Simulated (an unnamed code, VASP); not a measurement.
# AgBr: VASP beside the unnamed code, part 2 of 2

One calculation is typed for both programs; each brings its own data sets and cutoff. How far apart do they land? The cell is taken from a series of VASP runs on this material, whose earlier steps may have relaxed, scaled or displaced it; both programs get it as it stands.

VASP 6.6.1 and the unnamed code.

So far: Set-up; VASP: band structure, HSE06; the unnamed code: band structure, HSE06.

**4. Differences**

Known differences besides the potentials themselves: exact exchange at q = 0 is treated differently, which shows on coarse meshes; VASP keeps PBE cores, the unnamed code makes them for the functional; the data sets hold 26 valence electrons in the unnamed code (default PAW (the set named soft_2) files) and 18 in VASP; the cutoff is 420 eV in the unnamed code and 350 eV in VASP; VASP takes a coarser grid for exact exchange (PRECFOCK = Fast). Total energies have different zeros and are not compared.

Compared:

```csv
quantity,unnamed code,VASP,difference
gap over the path points (eV),2.053,2.024,+0.029
```

Levels at points of the path, from each program's valence-band top (eV; 4 filled, then empty):

```csv
k (reciprocal lattice),unnamed code,VASP
0.000 0.000 0.000,-3.35 -1.83 -1.83 -1.83 2.05 11.34 11.34,-3.33 -1.84 -1.84 -1.84 2.02 11.32 11.32
0.500 0.000 0.500,-2.94 -2.84 -2.81 -2.81 3.05 8.27 10.66,-2.92 -2.82 -2.82 -2.82 3.04 8.27 10.65
0.500 0.222 0.722,-2.94 -2.68 -2.64 -1.65 5.15 8.84 8.87,-2.92 -2.67 -2.63 -1.64 5.14 8.82 8.86
0.403 0.347 0.750,-2.99 -2.66 -2.36 -1.36 4.52 8.22 9.68,-2.96 -2.65 -2.35 -1.36 4.51 8.21 9.67
0.125 0.125 0.250,-3.23 -2.27 -1.82 -0.76 3.88 9.38 9.52,-3.20 -2.27 -1.83 -0.76 3.85 9.37 9.51
0.278 0.278 0.278,-3.18 -2.62 -0.63 -0.63 4.50 8.45 9.44,-3.15 -2.61 -0.63 -0.63 4.48 8.45 9.43
0.500 0.500 0.500,-3.05 -2.55 0.00 0.00 4.99 8.21 8.21,-3.02 -2.53 0.00 0.00 4.98 8.20 8.20
0.556 0.389 0.556,-3.04 -2.58 -0.94 -0.36 5.83 6.69 8.94,-3.02 -2.57 -0.93 -0.36 5.82 6.68 8.93
0.583 0.250 0.667,-2.98 -2.66 -2.39 -1.41 4.63 8.25 9.62,-2.96 -2.65 -2.37 -1.40 4.62 8.24 9.62
0.500 0.306 0.694,-2.99 -2.64 -2.27 -1.34 5.42 7.85 9.16,-2.97 -2.62 -2.26 -1.34 5.40 7.83 9.15
```

Among the levels compared at these points, filled levels agree within 27 meV and empty ones within 29 meV.

**5. The unnamed code: band structure, PBE0**

Levels along a path test the potential and the projectors away from the mesh points.

The cell is taken from a series of VASP runs on this material, whose earlier steps may have relaxed, scaled or displaced it; both programs get it as it stands.

File input.yaml:

```yaml
crystal:
  lattice:
    - [0.0, 2.87015, 2.87015]
    - [2.87015, 0.0, 2.87015]
    - [2.87015, 2.87015, 0.0]
  atoms:
    - { symbol: Ag, position: [0.0, 0.0, 0.0] }
    - { symbol: Br, position: [0.5, 0.5, 0.5] }
hamiltonian:
  xc: pbe0
  pseudopotentials: { kind: paw }
kpoints:
  mp_grid: { grid: [4, 4, 4] }
  band_path:
    path:
      - [0.0, 0.0, 0.0]
      - [0.5, 0.0, 0.5]
      - [0.5, 0.22222, 0.72222]
      - [0.40278, 0.34722, 0.75]
      - [0.125, 0.125, 0.25]
      - [0.27778, 0.27778, 0.27778]
      - [0.5, 0.5, 0.5]
      - [0.55556, 0.38889, 0.55556]
      - [0.58333, 0.25, 0.66667]
      - [0.5, 0.30556, 0.69444]
      - [0.48611, 0.48611, 0.52778]
      - [0.625, 0.25, 0.625]
      - [0.5, 0.0, 0.5]
    npoints: 1
scf:
  occupations: { method: gaussian, width: 0.03 }
  n_extra_bands: 7
output:
  forces: true
  stress: true
  eigenvalues: true
```

Started as:

```bash
dft run input.yaml --threads 4 --pin off --max-ram 9216MiB --backend cpu --events-out ev --progress --plain --runs-dir out
```

Numbers of over 12 decimals in the logs are rounded to 6 here.

The log of the run:

```text
[...]
Crystal: 2 atoms, lattice volume = 47.287 Å³
Basis set: ecut = 420 eV, 941 PW (Γ), exchange–correlation on 60×60×60 points (8 copies of the dense FFT grid, shifted against one another)
Bands: 20, of which v1, the nominal top of the filled ones, is band 13 counted from 1 (12 counted from 0)
Symmetry: 48 space group operations
[...]
k-points: 8 of 64
[...]
--- Band table (eV; the first three rows and the last of 8) ---
  k-point 0: bands = [... 9 lower, 3.5393, 5.0923, 5.0923, 5.0923, 9.6442, 18.9979, 18.9979, 18.9979, ... 3 higher]
  k-point 1: bands = [... 9 lower, 3.6868, 4.2856, 6.1508, 6.1508, 11.8725, 16.2768, 17.3836, 17.3836, ... 3 higher]
  k-point 2: bands = [... 9 lower, 3.8446, 4.3466, 6.9300, 6.9300, 12.5947, 15.8493, 15.8493, 16.1074, ... 3 higher]
  k-point 7: bands = [... 9 lower, 3.9499, 4.2456, 4.2456, 5.2828, 12.9191, 16.3235, 16.7003, 16.7003, ... 3 higher]
[key lines of the parts left out:]
Free energy (F): -10379.016935 eV
Fermi energy:    8.287452 eV
P = ⅓ Tr σ = 2.1610 GPa (21.610 kbar)
```

The job ended after 14 s (4 threads of Arm Neoverse V2, shared host; peak memory 0.64 GiB; 48 s of CPU time).

**6. VASP: band structure, PBE0**

The same cell, functional, mesh and smearing now go to VASP, with its own data sets and cutoff.

The run reads the wave functions of an earlier VASP run, which isn't shown here.

File INCAR:

```
SYSTEM = AgBr
PREC = Accurate
ENCUT = 350
EDIFF = 1E-06
NELM = 100
ISMEAR = 0
SIGMA = 0.03
LREAL = .FALSE.
ALGO = Normal
LHFCALC = .TRUE.
AEXX = 0.25
GGA = PE
LASPH = .TRUE.
NBANDS = 15
PRECFOCK = Fast
HFRCUT = -1
LORBIT = 11
LWAVE = .FALSE.
LCHARG = .FALSE.
KPAR = 4
```

File POSCAR:

```
AgBr
1.0
    0.0000000000      2.8701500000      2.8701500000
    2.8701500000      0.0000000000      2.8701500000
    2.8701500000      2.8701500000      0.0000000000
Ag Br
1 1
Direct
    0.0000000000      0.0000000000      0.0000000000
    0.5000000000      0.5000000000      0.5000000000
```

File KPOINTS:

```
Automatic mesh
0
Gamma
4 4 4
0 0 0
```

File KPOINTS_OPT:

```
Line mode
10
Line-mode
Reciprocal
  0.00000000   0.00000000   0.00000000 GAMMA
  0.50000000   0.00000000   0.50000000 X

  0.50000000   0.00000000   0.50000000 X
  0.50000000   0.25000000   0.75000000 W

  0.50000000   0.25000000   0.75000000 W
  0.37500000   0.37500000   0.75000000 K

  0.37500000   0.37500000   0.75000000 K
  0.00000000   0.00000000   0.00000000 GAMMA

  0.00000000   0.00000000   0.00000000 GAMMA
  0.50000000   0.50000000   0.50000000 L

  0.50000000   0.50000000   0.50000000 L
  0.62500000   0.25000000   0.62500000 U

  0.62500000   0.25000000   0.62500000 U
  0.50000000   0.25000000   0.75000000 W

  0.50000000   0.25000000   0.75000000 W
  0.50000000   0.50000000   0.50000000 L

  0.50000000   0.50000000   0.50000000 L
  0.37500000   0.37500000   0.75000000 K

  0.62500000   0.25000000   0.62500000 U
  0.50000000   0.00000000   0.50000000 X
```

Potentials, in the order of the species: Ag and Br (PBE family, release 64).

Started as:

```bash
mpirun -np 4 vasp_std
```

The log of the run:

```text
[banner, memory and clock lines left out]
running    4 mpi-ranks, on    1 nodes
[...]
LDA part: xc-table for (Slater+PW92), standard interpolation
 found WAVECAR, reading the header
 POSCAR, INCAR and KPOINTS ok, starting setup
[...]
HFRCUT set to (new)   8.973152
 reading WAVECAR
 the WAVECAR file was read successfully
 initial charge from wavefunction
 entering main loop
       N       E                     dE             d eps       ncg     rms          rms(c)
DAV:   1    -0.663387266268E+01   -0.66339E+01   -0.11421E+00   240   0.120E+01    0.267E+00
DAV:   2    -0.661675607277E+01    0.17117E-01   -0.12952E-01   247   0.471E+00    0.150E+00
DAV:   3    -0.661032274168E+01    0.64333E-02   -0.32216E-02   261   0.212E+00    0.886E-01
DAV:   4    -0.661009837826E+01    0.22436E-03   -0.26969E-03   240   0.446E-01    0.534E-01
DAV:   5    -0.660996362661E+01    0.13475E-03   -0.25003E-04   247   0.162E-01    0.313E-01
DAV:   6    -0.660994538527E+01    0.18241E-04   -0.96707E-05   261   0.783E-02    0.191E-01
DAV:   7    -0.660993801069E+01    0.73746E-05   -0.79991E-06   268   0.235E-02    0.114E-01
DAV:   8    -0.660993464781E+01    0.33629E-05   -0.22385E-06   268   0.137E-02    0.674E-02
DAV:   9    -0.660993382792E+01    0.81989E-06   -0.11348E-06   253   0.922E-03
   1 F= -.66099338E+01 E0= -.66099338E+01  d E =-.350476E-28
 Start KPOINTS_OPT (optional k-point list driver)
k-point batch [1-8\100]
       N       E                     dE             ncg
DAV:   1     0.553045235525E+03   -0.10235E+04      256
DAV:   2    -0.263061587706E+03   -0.81611E+03      254
DAV:   3    -0.298940993470E+03   -0.35879E+02      324
DAV:   4    -0.299323758939E+03   -0.38277E+00      317
DAV:   5    -0.299325553386E+03   -0.17944E-02      303
DAV:   6    -0.299325568264E+03   -0.14878E-04      289
DAV:   7    -0.299325568446E+03   -0.18243E-06      218
[...]
k-point batch [97-100\100]
       N       E                     dE             ncg
DAV:   1     0.232701705049E+04   -0.18353E+04      136
DAV:   2     0.193081543044E+04   -0.39620E+03      127
DAV:   3     0.191543006854E+04   -0.15385E+02      141
DAV:   4     0.191527158177E+04   -0.15849E+00      155
DAV:   5     0.191527052323E+04   -0.10585E-02      155
DAV:   6     0.191527051501E+04   -0.82161E-05      148
DAV:   7     0.191527051491E+04   -0.98865E-07      102
```

Parts of OUTCAR (step 6):

```text
 POSITION                                       TOTAL-FORCE (eV/Angst)
 -----------------------------------------------------------------------------------
      0.00000      0.00000      0.00000        -0.000000     -0.000000      0.000000
      2.87015      2.87015      2.87015         0.000000      0.000000     -0.000000
 -----------------------------------------------------------------------------------
    total drift:                               -0.000000      0.000000      0.000000

  FREE ENERGIE OF THE ION-ELECTRON SYSTEM (eV)
  ---------------------------------------------------
  free  energy   TOTEN  =        -6.6099338279 eV

  energy  without entropy=       -6.6099338279  energy(sigma->0) =       -6.60993383

[... 2 parts as in an earlier step ...]

[... 1 further part left out ...]
[key lines of the parts left out:]
E-fermi :   2.5658
```

**7. Side by side**

The two programs side by side:

```csv
quantity,unnamed code,VASP,difference
gap over the path points (eV),2.714,2.704,+0.010
```

Levels at points of the path, from each program's valence-band top (eV; 4 filled, then empty):

```csv
k (reciprocal lattice),unnamed code,VASP
0.000 0.000 0.000,-3.39 -1.84 -1.84 -1.84 2.71 12.07 12.07,-3.36 -1.85 -1.85 -1.85 2.70 12.06 12.06
0.500 0.000 0.500,-2.98 -2.88 -2.83 -2.83 3.74 8.97 11.37,-2.95 -2.85 -2.84 -2.84 3.74 8.98 11.38
0.500 0.222 0.722,-2.98 -2.71 -2.67 -1.66 5.87 9.55 9.57,-2.95 -2.69 -2.65 -1.65 5.86 9.54 9.57
0.403 0.347 0.750,-3.03 -2.69 -2.39 -1.37 5.23 8.93 10.39,-2.99 -2.67 -2.38 -1.37 5.22 8.93 10.39
0.125 0.125 0.250,-3.27 -2.30 -1.83 -0.75 4.56 10.08 10.24,-3.23 -2.29 -1.83 -0.75 4.54 10.08 10.24
0.278 0.278 0.278,-3.22 -2.65 -0.64 -0.64 5.19 9.17 10.16,-3.18 -2.63 -0.63 -0.63 5.17 9.17 10.15
0.500 0.500 0.500,-3.08 -2.58 0.00 0.00 5.67 8.92 8.92,-3.05 -2.56 0.00 0.00 5.66 8.92 8.92
0.556 0.389 0.556,-3.08 -2.62 -0.95 -0.37 6.53 7.41 9.66,-3.04 -2.59 -0.94 -0.36 6.52 7.40 9.65
0.583 0.250 0.667,-3.02 -2.69 -2.42 -1.42 5.34 8.96 10.34,-2.99 -2.67 -2.40 -1.41 5.33 8.96 10.33
0.500 0.306 0.694,-3.03 -2.67 -2.30 -1.35 6.13 8.55 9.87,-3.00 -2.65 -2.28 -1.34 6.13 8.54 9.87
```

Among the levels compared at these points, filled levels agree within 33 meV and empty ones within 22 meV.

**8. What came out**

```json
{"difference in gap over the path points (band structure, HSE06)": "0.029 eV", "difference in gap over the path points (band structure, PBE0)": "0.0097 eV"}
```

What this shows: The difference in gap over the path points is 0.029 eV (band structure, HSE06), within the 0.08 eV picked in this series as the mark of a large difference. How closely two codes agree says nothing of how well the functional describes the real material.

[Lines on the potential files, build, host, timing and source positions are cut from VASP's logs without a mark.]

[Logs are printed without paths, hosts, clocks, repeated set-up lines and the standing remarks that a program may print on its own settings, such as how far it seeks lower states.]

[Hosts, paths, dates, database ids (printed as entryN), source tags and the programs' standing remarks are cut or masked in the printed files.]
